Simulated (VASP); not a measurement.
# Li3SbS3 (P1) in VASP: single point with PBEsol

Aim: the single point of Li3SbS3 with PBEsol.

Program: VASP 6.6.1. These are calculated values, not measurements. Logs are shortened: lines on timing, memory, paths and dates and some standing lists are left out, and cuts for length are marked.

**1. The cell of the first run**

The typed cell holds 42 atoms: a = 10.523 Å, b = 10.523 Å, c = 8.395 Å, α = 90.00°, β = 90.00°, γ = 120.00°.

**2. Single point, PBEsol**

INCAR reads:

```
SYSTEM = Li3SbS3
PREC = Accurate
ENCUT = 520
EDIFF = 1E-7
ISMEAR = -1
SIGMA = 0.01
LREAL = Auto
LASPH = .TRUE.
NELM = 80
ALGO = Normal
ISIF = 2
LWAVE = .FALSE.
LCHARG = .FALSE.
GGA = PS
NBANDS = 123
```

KPOINTS reads:

```
Automatic mesh
0
Gamma
  1 1 1
  0.25 0.25 0.25
```

POSCAR reads:

```
Li3SbS3
1.0
   10.5225645285      0.0000000000      0.0000000000
   -5.2612822642      9.1128081946      0.0000000000
    0.0000000000      0.0000000000      8.3945621498
Li Sb S
18 6 18
Direct
    0.2897873383      0.1448378614      0.3457853041
    0.6230931231      0.8109568068      0.1792325508
    0.9564971140      0.4770502986      0.0125931102
    0.1909744969      0.8121583699      0.1830125018
    0.5249923362      0.4794208624      0.0161613167
    0.8572225650      0.1450602235      0.3496046157
    0.1892944271      0.3774335323      0.1784946899
    0.5223751898      0.0442427124      0.0116709765
    0.8564380817      0.7108915071      0.3450115851
    0.2897574261      0.1444659093      0.8457749941
    0.6230297000      0.8111089056      0.6790384739
    0.9565580048      0.4767943852      0.5125186253
    0.1905877022      0.8117858922      0.6829781367
    0.5250468893      0.4795281786      0.5162462481
    0.8574747011      0.1452643478      0.8495384774
    0.1894628815      0.3774792584      0.6785210433
    0.5217875181      0.0441847756      0.5117585032
    0.8561355761      0.7107981525      0.8451179872
   -0.0001337317     -0.0000709622      0.0699500228
    0.3334052944      0.6666639616      0.4032857707
    0.6666712357      0.3333377157      0.2366013446
   -0.0000292420     -0.0000422282      0.5700084466
    0.3333974588      0.6667319064      0.9033569197
    0.6668321323      0.3334980672      0.7366417754
    0.0985534996      0.5484708806      0.2610476768
    0.4320117227      0.2154487460      0.0941941341
    0.7651340120      0.8813877058      0.4277015651
    0.1196550807      0.8815333334      0.4349530104
    0.4524720114      0.5475777341      0.2681645275
    0.7856246993      0.2140420343      0.1016312502
    0.1180337207      0.2352992899      0.4282121112
    0.4517479108      0.9020299432      0.2615067142
    0.7855742499      0.5687205985      0.0948559204
    0.0985204012      0.5483025428      0.7610987111
    0.4319735303      0.2157196744      0.5943193291
    0.7650266636      0.8814503894      0.9276790933
    0.1193438728      0.8812344120      0.9349763242
    0.4524286297      0.5476522944      0.7681981350
    0.7852872446      0.2137790075      0.6016411896
    0.1182223600      0.2352726620      0.9282106924
    0.4514951252      0.9019630929      0.7614738455
    0.7857081143      0.5687738942      0.5947809453
```

Potentials or basis: VASP PAW PBE potentials, release 64 (Li_sv, Sb, S).

Launch:

```
$ cat potpaw_PBE.64/Li_sv/POTCAR potpaw_PBE.64/Sb/POTCAR potpaw_PBE.64/S/POTCAR > POTCAR
$ mpirun -np 1 vasp_std > vasp.out
```

OUTCAR:

```text
SYSTEM = Li3SbS3
   PREC = Accurate
   ENCUT = 520
   EDIFF = 1E-7
   ISMEAR = -1
   LREAL = Auto
   LASPH = .TRUE.
   NELM = 80
   ISIF = 2
   GGA = PS

 ion  position               nearest neighbor table
   1  0.290  0.145  0.346-  35 2.46  26 2.48  31 2.52  28 2.55
   2  0.623  0.811  0.179-  27 2.45  36 2.48  32 2.52  29 2.55
   3  0.956  0.477  0.013-  25 2.45  34 2.48  33 2.53  30 2.54
   4  0.191  0.812  0.183-  37 2.45  28 2.47  32 2.50  25 2.52
   5  0.525  0.479  0.016-  38 2.45  29 2.47  33 2.50  26 2.53
   6  0.857  0.145  0.350-  30 2.44  39 2.47  31 2.50  27 2.53
[... 10 lines left out ...]
  17  0.522  0.044  0.512-  41 2.46  32 2.47  35 2.52  39 2.55
  18  0.856  0.711  0.845-  33 2.46  42 2.47  36 2.52  37 2.55
  19  1.000  1.000  0.070-  37 2.45  36 2.45  40 2.45
  20  0.333  0.667  0.403-  29 2.45  25 2.45  32 2.45
  21  0.667  0.333  0.237-  30 2.45  26 2.45  33 2.45
  22  1.000  1.000  0.570-  28 2.45  27 2.45  31 2.45
  23  0.333  0.667  0.903-  38 2.45  34 2.45  41 2.45
  24  0.667  0.333  0.737-  39 2.45  35 2.45  42 2.45
  25  0.099  0.548  0.261-  20 2.45   3 2.45  12 2.48   7 2.52   4 2.52
  26  0.432  0.215  0.094-  21 2.45  10 2.46   1 2.48   8 2.52   5 2.53
  27  0.765  0.881  0.428-  22 2.45   2 2.45  11 2.48   9 2.52   6 2.53
  28  0.120  0.882  0.435-  13 2.45  22 2.45   4 2.47   1 2.55   9 2.55
  29  0.452  0.548  0.268-  14 2.45  20 2.45   5 2.47   7 2.55   2 2.55
  30  0.786  0.214  0.102-   6 2.44  21 2.45  15 2.47   3 2.54   8 2.55
[... 10 lines left out ...]
  41  0.451  0.902  0.761-  23 2.45  17 2.46   8 2.47  13 2.50  11 2.53
  42  0.786  0.569  0.595-  24 2.45   9 2.46  18 2.47  14 2.50  12 2.53

  LATTYP: Found a hexagonal cell.
 ALAT       =    10.5225645285
 C/A-ratio  =     0.7977677045

  Lattice vectors:

 A1 = (  10.5225645285,   0.0000000000,   0.0000000000)
 A2 = (  -5.2612822642,   9.1128081946,   0.0000000000)
 A3 = (   0.0000000000,   0.0000000000,   8.3945621498)

Analysis of symmetry for initial positions (statically):
=====================================================================
 Subroutine PRICEL returns:
 Original cell was already a primitive cell.

 Routine SETGRP: Setting up the symmetry group for a
 hexagonal supercell.

 Subroutine GETGRP returns: Found  1 space group operations
 (whereof  1 operations were pure point group operations)
 out of a pool of 24 trial point group operations.

The static configuration has the point symmetry C_1 .

Analysis of symmetry for dynamics (positions and initial velocities):
=====================================================================
 Subroutine PRICEL returns:
 Original cell was already a primitive cell.

 Routine SETGRP: Setting up the symmetry group for a
 hexagonal supercell.

 Subroutine GETGRP returns: Found  1 space group operations
 (whereof  1 operations were pure point group operations)
 out of a pool of 24 trial point group operations.

The dynamic configuration has the point symmetry C_1 .

 Subroutine INISYM returns: Found  1 space group operations
 (whereof  1 operations are pure point group operations),
 and found     1 'primitive' translations

----------------------------------------------------------------------------------------

                                     Primitive cell

  volume of cell :     804.9555

  direct lattice vectors                    reciprocal lattice vectors
    10.522564529  0.000000000  0.000000000     0.095033867  0.054867829  0.000000000
    -5.261282264  9.112808195  0.000000000     0.000000000  0.109735658  0.000000000
     0.000000000  0.000000000  8.394562150     0.000000000  0.000000000  0.119124736

  length of vectors
    10.522564529 10.522564528  8.394562150     0.109735658  0.109735658  0.119124736

  position of ions in fractional coordinates (direct lattice)
     0.289787338  0.144837861  0.345785304
     0.623093123  0.810956807  0.179232551
     0.956497114  0.477050299  0.012593110
     0.190974497  0.812158370  0.183012502
     0.524992336  0.479420862  0.016161317
     0.857222565  0.145060224  0.349604616
[... 34 lines left out ...]
     0.451495125  0.901963093  0.761473845
     0.785708114  0.568773894  0.594780945

  ion indices of the primitive-cell ions
   primitive index   ion index
                 1           1
                 2           2
                 3           3
                 4           4
                 5           5
                 6           6
[... 34 lines left out ...]
                41          41
                42          42

----------------------------------------------------------------------------------------

 KPOINTS: Automatic mesh

Automatic generation of k-mesh.
 Grid dimensions read from file:
 generate k-points for:    1    1    1

 Generating k-lattice:

  Cartesian coordinates                     Fractional coordinates (reciprocal lattice)
     0.095033867  0.054867829  0.000000000     1.000000000  0.000000000  0.000000000
     0.000000000  0.109735658  0.000000000     0.000000000  1.000000000  0.000000000
     0.000000000  0.000000000  0.119124736     0.000000000  0.000000000  1.000000000

  Length of vectors
     0.109735658  0.109735658  0.119124736

  Shift w.r.t. Gamma in fractional coordinates (k-lattice)
     0.250000000  0.250000000  0.250000000

 Subroutine IBZKPT returns following result:
 ===========================================

 Found      6 irreducible k-points:

 Following reciprocal coordinates:
            Coordinates               Weight
  0.250000  0.250000  0.250000      2.000000
 -0.250000  0.500000  0.250000      2.000000
  0.500000  0.250000  0.250000      2.000000
 -0.250000 -0.250000  0.250000      2.000000
  0.250000  0.500000  0.250000      2.000000
  0.500000 -0.250000  0.250000      2.000000
   k-points           NKPTS =      6   k-points in BZ     NKDIM =      6   number of bands    NBANDS=    123
   number of dos      NEDOS =    301   number of ions     NIONS =     42
   total plane-waves  NPLWV = 409600
   dimension x,y,z NGX =    80 NGY =   80 NGZ =   64
   dimension x,y,z NGXF=   160 NGYF=  160 NGZF=  128
   ions per type =              18   6  18
   NGX,Y,Z   is equivalent  to a cutoff of  12.64, 12.64, 12.67 a.u.
   NGXF,Y,Z  is equivalent  to a cutoff of  25.28, 25.28, 25.35 a.u.
 SYSTEM =  Li3SbS3
   PREC   = accura    normal or accurate (medium, high low for compatibility)
   ISTART =      0    job   : 0-new  1-cont  2-samecut
   ICHARG =      2    charge: 1-file 2-atom 10-const
   ISPIN  =      1    spin polarized calculation?
   LNONCOLLINEAR =      F non collinear calculations
   LSORBIT =      F    spin-orbit coupling
   LASPH  =      T    aspherical Exc in radial PAW
   ENCUT  =  520.0 eV  38.22 Ry    6.18 a.u.  19.56 19.56 15.61*2*pi/ulx,y,z
   NELM   =     80;   NELMIN=  2; NELMDL= -5     # of ELM steps
   EDIFF  = 0.1E-06   stopping-criterion for ELM
   LREAL  =      T    real-space projection
   EDIFFG = 0.1E-05   stopping-criterion for IOM
   NSW    =      0    number of steps for IOM
   IBRION =     -1    ionic relax: 0-MD 1-quasi-New 2-CG
   NFREE  =      0    steps in history (QN), initial steepest desc. (CG)
   ISIF   =      2    stress and relaxation
   ISYM   =      2    0-nonsym 1-usesym 2-fastsym
   POTIM  = 0.5000    time-step for ionic-motion
   TEBEG  =    0.0;   TEEND  =   0.0 temperature during run
   PSTRESS=    0.0 pullay stress
   NELECT =     192.0000    total number of electrons
   NUPDOWN=      -1.0000    fix difference up-down
   EMIN   =  10.00;   EMAX   =-10.00  energy-range for DOS
   EFERMI =   0.00;   METHOD = LEGACY
   ISMEAR =    -1;   SIGMA  =   0.01  broadening in eV -4-tet -1-fermi 0-gaus
   EFERMI_NEDOS =   21; number of points for ismear=-14 and -15
   IALGO  =     38    algorithm
   IMIX   =      4    mixing-type and parameters
     AMIX     =   0.40;   BMIX     =  1.00
     AMIX_MAG =   1.60;   BMIX_MAG =  1.00
  volume/ion in A,a.u.               =      19.17       129.34
  Fermi-wavevector in a.u.,A,eV,Ry     =   1.015277  1.918596 14.024718  1.030788
  Thomas-Fermi vector in A             =   2.148554
   LORBIT       =      0    0 simple, 1 ext, 2 COOP (PROOUT), +10 PAW based schemes
   GGA     = PS    functional components
   LHFCALC =     F    Hartree Fock is set to
   AEXX    =    0.0000 exact exchange contribution
   IVDW    =     0    specifies the selected vdW correction
   LEPSILON=     F    determine dielectric tensor
   LRPA    =     F    only Hartree local field effects (RPA)
 non-spin polarized calculation
  energy-cutoff  :      520.00
  volume of cell :      804.96
 maximum number of plane-waves:     21661
 NGX is ok and might be reduce to    80
   NGX = 39   NGY = 39   NGZ = 31

 number of electron     192.0000004 magnetization

 Free energy of the ion-electron system (eV)
  ---------------------------------------------------
  ext. energy  EPLUGINS =         0.00000000
  ---------------------------------------------------
  free energy    TOTEN  =      -181.13068836 eV

  energy without entropy =     -181.13068836  energy(sigma->0) =     -181.13068836

 E-fermi :   3.2157     XC(G=0):  -8.9845

 val. band max:        2.8826480556   @ k =  -0.2500  -0.2500   0.2500
 cond. band min:       5.5814974433   @ k =   0.5000  -0.2500   0.2500
 fundamental gap:      2.6988493877
 Fermi energy:         3.2157073911

 k-point     1 :       0.2500    0.2500    0.2500
  band No.  band energies     occupation
      1     -41.0997      2.00000
      2     -41.0994      2.00000
      3     -41.0989      2.00000
      4     -41.0983      2.00000
      5     -41.0982      2.00000
      6     -41.0962      2.00000
[... 100 lines left out ...]
    107       6.2952      0.00000
    108       6.3501      0.00000

 k-point     2 :      -0.2500    0.5000    0.2500
  band No.  band energies     occupation
      1     -41.0997      2.00000
      2     -41.0994      2.00000
      3     -41.0989      2.00000
      4     -41.0983      2.00000
      5     -41.0982      2.00000
      6     -41.0962      2.00000
[... 436 lines left out ...]
 k-point     6 :       0.5000   -0.2500    0.2500
  band No.  band energies     occupation
      1     -41.0997      2.00000
      2     -41.0994      2.00000
      3     -41.0989      2.00000
      4     -41.0983      2.00000
      5     -41.0982      2.00000
      6     -41.0962      2.00000
[... 100 lines left out ...]
    107       6.2693      0.00000
    108       6.3572      0.00000
 [bands above 108 left out]

------------------------ aborting loop because EDIFF is reached ----------------------------------------

  FORCE on cell =-STRESS in cart. coord.  units (eV):
  Direction    XX          YY          ZZ          XY          YZ          ZX
  --------------------------------------------------------------------------------------
  -------------------------------------------------------------------------------------
  Total       -0.0183655     -0.4276329     -0.4542011      0.1497514      0.0638674      0.2845229
  in kB       -0.0365546     -0.8511573     -0.9040384      0.2980640      0.1271211      0.5663122
  external PRESSURE =      -0.5972501 kB  Pullay stress =       0.0000000 kB

 VOLUME and BASIS-vectors are now :
 -----------------------------------------------------------------------------
  energy-cutoff  :      520.00
  volume of cell :      804.96
      direct lattice vectors                 reciprocal lattice vectors
    10.522564529  0.000000000  0.000000000     0.095033867  0.054867829  0.000000000
    -5.261282264  9.112808195  0.000000000     0.000000000  0.109735658  0.000000000
     0.000000000  0.000000000  8.394562150     0.000000000  0.000000000  0.119124736

 POSITION                                       TOTAL-FORCE (eV/Angst)
 -----------------------------------------------------------------------------------
      2.28727      1.31988      2.90272        -0.003593     -0.009196     -0.015980
      2.28986      7.39009      1.50458        -0.007096     -0.012337     -0.015723
      7.55491      4.34727      0.10571        -0.007868     -0.007072     -0.015518
     -2.26345      7.40104      1.53631        -0.023569     -0.011679      0.008868
      3.00190      4.36887      0.13567        -0.021355     -0.016077      0.009362
      8.25698      1.32191      2.93478        -0.021067     -0.011389      0.011392
[... 34 lines left out ...]
      0.00540      8.21942      6.39224         0.026953      0.029839      0.023281
      5.27518      5.18313      4.99293         0.026704      0.026768      0.023674
 -----------------------------------------------------------------------------------
    total drift:                               -0.004069     -0.003411     -0.009921

  FREE ENERGIE OF THE ION-ELECTRON SYSTEM (eV)
  ---------------------------------------------------
  free  energy   TOTEN  =      -181.1306883632 eV

  energy  without entropy=     -181.1306883632  energy(sigma->0) =     -181.13068836
```

Wall time 20 min (1 thread of Intel Xeon Platinum 8488C (Sapphire Rapids), shared host); peak memory 0.99 GiB.

Results:

```yaml
Free_energy: -181.1307 eV
Largest_force: 0.130 eV/Å
Band_gap_on_the_k_mesh: 2.70 eV
```

Forces in eV/Å, atoms in the order of the input:
```
Li  -0.004 -0.009 -0.016
Li  -0.007 -0.012 -0.016
Li  -0.008 -0.007 -0.016
Li  -0.024 -0.012  0.009
Li  -0.021 -0.016  0.009
Li  -0.021 -0.011  0.011
Li   0.020  0.007  0.001
Li   0.019  0.004  0.007
Li   0.021  0.007  0.007
Li  -0.004 -0.009 -0.016
Li  -0.008 -0.012 -0.014
Li  -0.009 -0.008 -0.014
Li  -0.024 -0.011  0.010
Li  -0.020 -0.014  0.010
Li  -0.021 -0.010  0.012
Li   0.020  0.006  0.001
Li   0.021  0.005  0.006
Li   0.020  0.007  0.005
Sb  -0.001  0.006  0.061
Sb   0.002  0.008  0.057
Sb   0.008  0.010  0.071
Sb   0.000  0.007  0.056
Sb   0.000  0.004  0.056
Sb  -0.002  0.006  0.067
S   -0.027 -0.017  0.041
S   -0.033 -0.020  0.041
S   -0.028 -0.017  0.042
S    0.009 -0.002 -0.128
S    0.009  0.001 -0.124
S    0.009 -0.001 -0.128
S    0.025  0.027  0.026
S    0.027  0.026  0.024
S    0.025  0.025  0.024
S   -0.028 -0.018  0.042
S   -0.027 -0.018  0.043
S   -0.029 -0.016  0.040
S    0.009 -0.001 -0.128
S    0.013  0.003 -0.124
S    0.011  0.000 -0.130
S    0.024  0.026  0.024
S    0.027  0.030  0.023
S    0.027  0.027  0.024
```

Caveat: the k points lie up to 0.75 Å⁻¹ apart; the cutoff is under 1.25 times the usual one of these potentials, so pressure, stress and relaxed cells hold a basis-set (Pulay) error; the PAW data sets were made with another functional, which shifts forces and pressure a little; spin-orbit coupling is left out, which moves the levels of the heavy elements; a shifted mesh leaves out Γ, where band edges can lie.
